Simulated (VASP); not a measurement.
# I, equation of state: which settings are enough?

I, Cmce (no. 64), 4 atoms in the cell. TPSS; PAW potentials I (PBE set). VASP 6.6.1.

Wanted: equilibrium volume within 0.05 %; bulk modulus within 0.4 %.

What the run is for: equation of state; Accuracy asked: tight.

The series start from Plane-wave cutoff (eV): 230; k-point mesh: 6 × 6 × 3; Volumes: 5 from 0.92 to 1.08; Precision mode (PREC): Accurate; Electronic threshold (eV): 1e-6; Aspherical gradient terms in the spheres (LASPH): yes; Start of each volume: each volume from scratch. Each series keeps the choices made before it, and each single choice may use up half of a tolerance. Times cover all steps of a run.

## Plane-wave cutoff (eV)

| Plane-wave cutoff (eV) | Equilibrium volume (Å³/atom) | Bulk modulus (GPa) | Time (s) |
|---|---|---|---|
| 140 | 45.84 | 20.68 | 156 |
| 180 | 45.66 | 19.46 | 237 |
| 200 | 45.6 | 19.07 | 249 |
| 230 | 45.55 | 19.11 | 244 |
| 260 | 45.55 | 19.02 | 323 |
| 310 | 45.55 | 18.97 | 458 |
| 370 | 45.54 | 19.01 | 347 |
| 460 | 45.54 | 19.08 | 430 |
| 600 (reference) | 45.53 | 19.09 | 608 |

Chosen: 460, the loosest value from which every tighter one stays within half of the tolerance.

## k-point mesh

| k-point mesh | Equilibrium volume (Å³/atom) | Bulk modulus (GPa) | Time (s) |
|---|---|---|---|
| 2 × 2 × 1 | 45.51 | 19.61 | 100 |
| 3 × 3 × 1 | 44.73 | 19.84 | 116 |
| 3 × 3 × 2 | 45.52 | 18.98 | 171 |
| 4 × 4 × 2 | 45.57 | 19.11 | 220 |
| 5 × 5 × 2 | 45.56 | 19.06 | 294 |
| 6 × 6 × 3 | 45.54 | 19.08 | 430 |
| 7 × 7 × 3 | 45.54 | 19.04 | 339 |
| 9 × 9 × 4 (reference) | 45.54 | 19.05 | 795 |

Chosen: 6 × 6 × 3.

## Volumes

| Volumes | Equilibrium volume (Å³/atom) | Bulk modulus (GPa) | Time (s) |
|---|---|---|---|
| 5 from 0.88 to 1.12 | 45.54 | 19.05 | 405 |
| 5 from 0.92 to 1.08 | 45.54 | 19.08 | 430 |
| 7 from 0.91 to 1.09 (reference) | 45.54 | 19.06 | 544 |

Chosen: 5 from 0.88 to 1.12.

## Precision mode (PREC)

| Precision mode (PREC) | Equilibrium volume (Å³/atom) | Bulk modulus (GPa) | Time (s) |
|---|---|---|---|
| SingleN | 45.49 | 19.21 | 158 |
| Normal | 45.54 | 19.04 | 199 |
| Accurate (reference) | 45.54 | 19.05 | 405 |

Chosen: Normal.

## Electronic threshold (eV)

| Electronic threshold (eV) | Equilibrium volume (Å³/atom) | Bulk modulus (GPa) | Time (s) |
|---|---|---|---|
| 0.001 | 45.53 | 19.08 | 138 |
| 0.0001 | 45.54 | 19.06 | 166 |
| 1e-5 | 45.54 | 19.04 | 167 |
| 1e-6 | 45.54 | 19.04 | 199 |
| 1e-7 (reference) | 45.54 | 19.05 | 220 |

Chosen: 0.001.

## Aspherical gradient terms in the spheres (LASPH)

| Aspherical gradient terms in the spheres (LASPH) | Equilibrium volume (Å³/atom) | Bulk modulus (GPa) | Time (s) |
|---|---|---|---|
| yes | 45.53 | 19.08 | 138 |
| no | 45.51 | 18.98 | 109 |

Chosen: yes; no other choice that stays within half of the tolerance saves 30 % of the time.

## Start of each volume

| Start of each volume | Equilibrium volume (Å³/atom) | Bulk modulus (GPa) | Time (s) |
|---|---|---|---|
| each volume from scratch | 45.53 | 19.08 | 138 |
| orbitals of the volume before (WAVECAR) | 45.53 | 18.96 | 93 |

Chosen: each volume from scratch.

## All choices together

| Input | Equilibrium volume (Å³/atom) | Bulk modulus (GPa) | Time (s) |
|---|---|---|---|
| the program's defaults (naive) | 45.78 | 18.99 | 23 |
| chosen settings | 45.53 | 19.08 | 138 |
| reference settings throughout | 45.53 | 19.09 | 1704 |

The tolerance is met.

## The input

INCAR:
```
SYSTEM = I
METAGGA = TPSS
ISMEAR = 0
SIGMA = 0.03
LWAVE = .False.
LCHARG = .False.
ISIF = 2
NSW = 0
PREC = Normal
LASPH = .True.
LREAL = .False.
ALGO = Normal
EDIFF = 0.001
NELM = 120
GGA_COMPAT = .False.
ENCUT = 460
EFERMI = MIDGAP
LMIXTAU = .True.
KPAR = 8
```

KPOINTS:
```
Automatic mesh
0
Gamma
  6 6 3
  0 0 0
```

POSCAR.step1:
```
I
1.0
    3.4833957760     -2.2951092772      0.0000000000
    3.4833957760      2.2951092772      0.0000000000
    0.0000000000      0.0000000000      9.3848965770
I
4
Direct
    0.6493000000      0.3507000000      0.3844000000
    0.1493000000      0.8507000000      0.1156000000
    0.3507000000      0.6493000000      0.6156000000
    0.8507000000      0.1493000000      0.8844000000
```

POSCAR.step2:
```
I
1.0
    3.5608297907     -2.3461283221      0.0000000000
    3.5608297907      2.3461283221      0.0000000000
    0.0000000000      0.0000000000      9.5935177805
I
4
Direct
    0.6493000000      0.3507000000      0.3844000000
    0.1493000000      0.8507000000      0.1156000000
    0.3507000000      0.6493000000      0.6156000000
    0.8507000000      0.1493000000      0.8844000000
```

POSCAR.step3:
```
I
1.0
    3.6350350000     -2.3950200000      0.0000000000
    3.6350350000      2.3950200000      0.0000000000
    0.0000000000      0.0000000000      9.7934400000
I
4
Direct
    0.6493000000      0.3507000000      0.3844000000
    0.1493000000      0.8507000000      0.1156000000
    0.3507000000      0.6493000000      0.6156000000
    0.8507000000      0.1493000000      0.8844000000
```

POSCAR.step4:
```
I
1.0
    3.7063282960     -2.4419931020      0.0000000000
    3.7063282960      2.4419931020      0.0000000000
    0.0000000000      0.0000000000      9.9855169996
I
4
Direct
    0.6493000000      0.3507000000      0.3844000000
    0.1493000000      0.8507000000      0.1156000000
    0.3507000000      0.6493000000      0.6156000000
    0.8507000000      0.1493000000      0.8844000000
```

POSCAR.step5:
```
I
1.0
    3.7749795595     -2.4872254448      0.0000000000
    3.7749795595      2.4872254448      0.0000000000
    0.0000000000      0.0000000000     10.1704758874
I
4
Direct
    0.6493000000      0.3507000000      0.3844000000
    0.1493000000      0.8507000000      0.1156000000
    0.3507000000      0.6493000000      0.6156000000
    0.8507000000      0.1493000000      0.8844000000
```

Commands (each step's output is kept before the next begins):
```
cat potpaw_PBE.64/I/POTCAR > POTCAR
cp POSCAR.step1 POSCAR
mpirun -np 8 vasp_std > vasp.out
cp POSCAR.step2 POSCAR
mpirun -np 8 vasp_std > vasp.out
cp POSCAR.step3 POSCAR
mpirun -np 8 vasp_std > vasp.out
cp POSCAR.step4 POSCAR
mpirun -np 8 vasp_std > vasp.out
cp POSCAR.step5 POSCAR
mpirun -np 8 vasp_std > vasp.out
```

Limits: Every volume keeps the cell's shape and the atoms' fractional positions, so the modulus is that of a clamped cell, stiffer than the relaxed one, above all in layered crystals.

The chosen input took VASP 6.6.1 138 s on 8 cores (AMD EPYC 7R43 (Zen 3)), a shared host.

## An input that fails: cutoff far too low

The electronic steps end as usual, but the curve of energy over volume can't be fitted.

Changes against the starting input:
```
(all steps)
- PREC = Accurate
- NELM = 120
- ENCUT = 230
+ PREC = Low
+ NELM = 73
+ ENCUT = 100
```
